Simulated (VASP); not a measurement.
A run of VASP 6.6.1:

The input INCAR:

```
SYSTEM = CaGa4
ALGO = Fast ; EDIFF = 1E-6
ENCUT = 520 ; GGA = PE
ISIF = 2 ; ISMEAR = 0
LASPH = .True. ; LCHARG = .False.
LREAL = .False. ; LWAVE = .False.
NBANDS = 39 ; NELM = 100
PREC = Accurate ; SIGMA = 0.1
```

The input KPOINTS:

```
k-points
0
Gamma
  6 6 6
  0 0 0
```

File POSCAR:

```
CaGa4
1.0
   -2.1638522167      2.1638522167      5.3136198873
    2.1638522167     -2.1638522167      5.3136198873
    2.1638522167      2.1638522167     -5.3136198873
Ca Ga
1 4
Direct
    0.0000000000      0.0000000000      0.0000000000
    0.2500000000      0.7500000000      0.5000000000
    0.7500000000      0.2500000000      0.5000000000
    0.3847291800      0.3847291800      0.0000000000
    0.6152708200      0.6152708200      0.0000000000
```

Potentials or basis: VASP PAW PBE potentials, release 64 (Ca_sv, Ga_d).

Command:

```console
$ cat potpaw_PBE.64/Ca_sv/POTCAR potpaw_PBE.64/Ga_d/POTCAR > POTCAR
$ mpirun -np 1 vasp_std > vasp.out
```

Hardware: 1 thread of Intel(R) Xeon(R) 6975P-C (Granite Rapids), with other jobs on the host.

**Question.** How long does it take, and how much memory?

**Answer.** Run time: 3.3 min on 1 thread of Intel(R) Xeon(R) 6975P-C (Granite Rapids) (shared host), peak memory 0.37 GiB. Counts: scf iterations 25, k points 30.
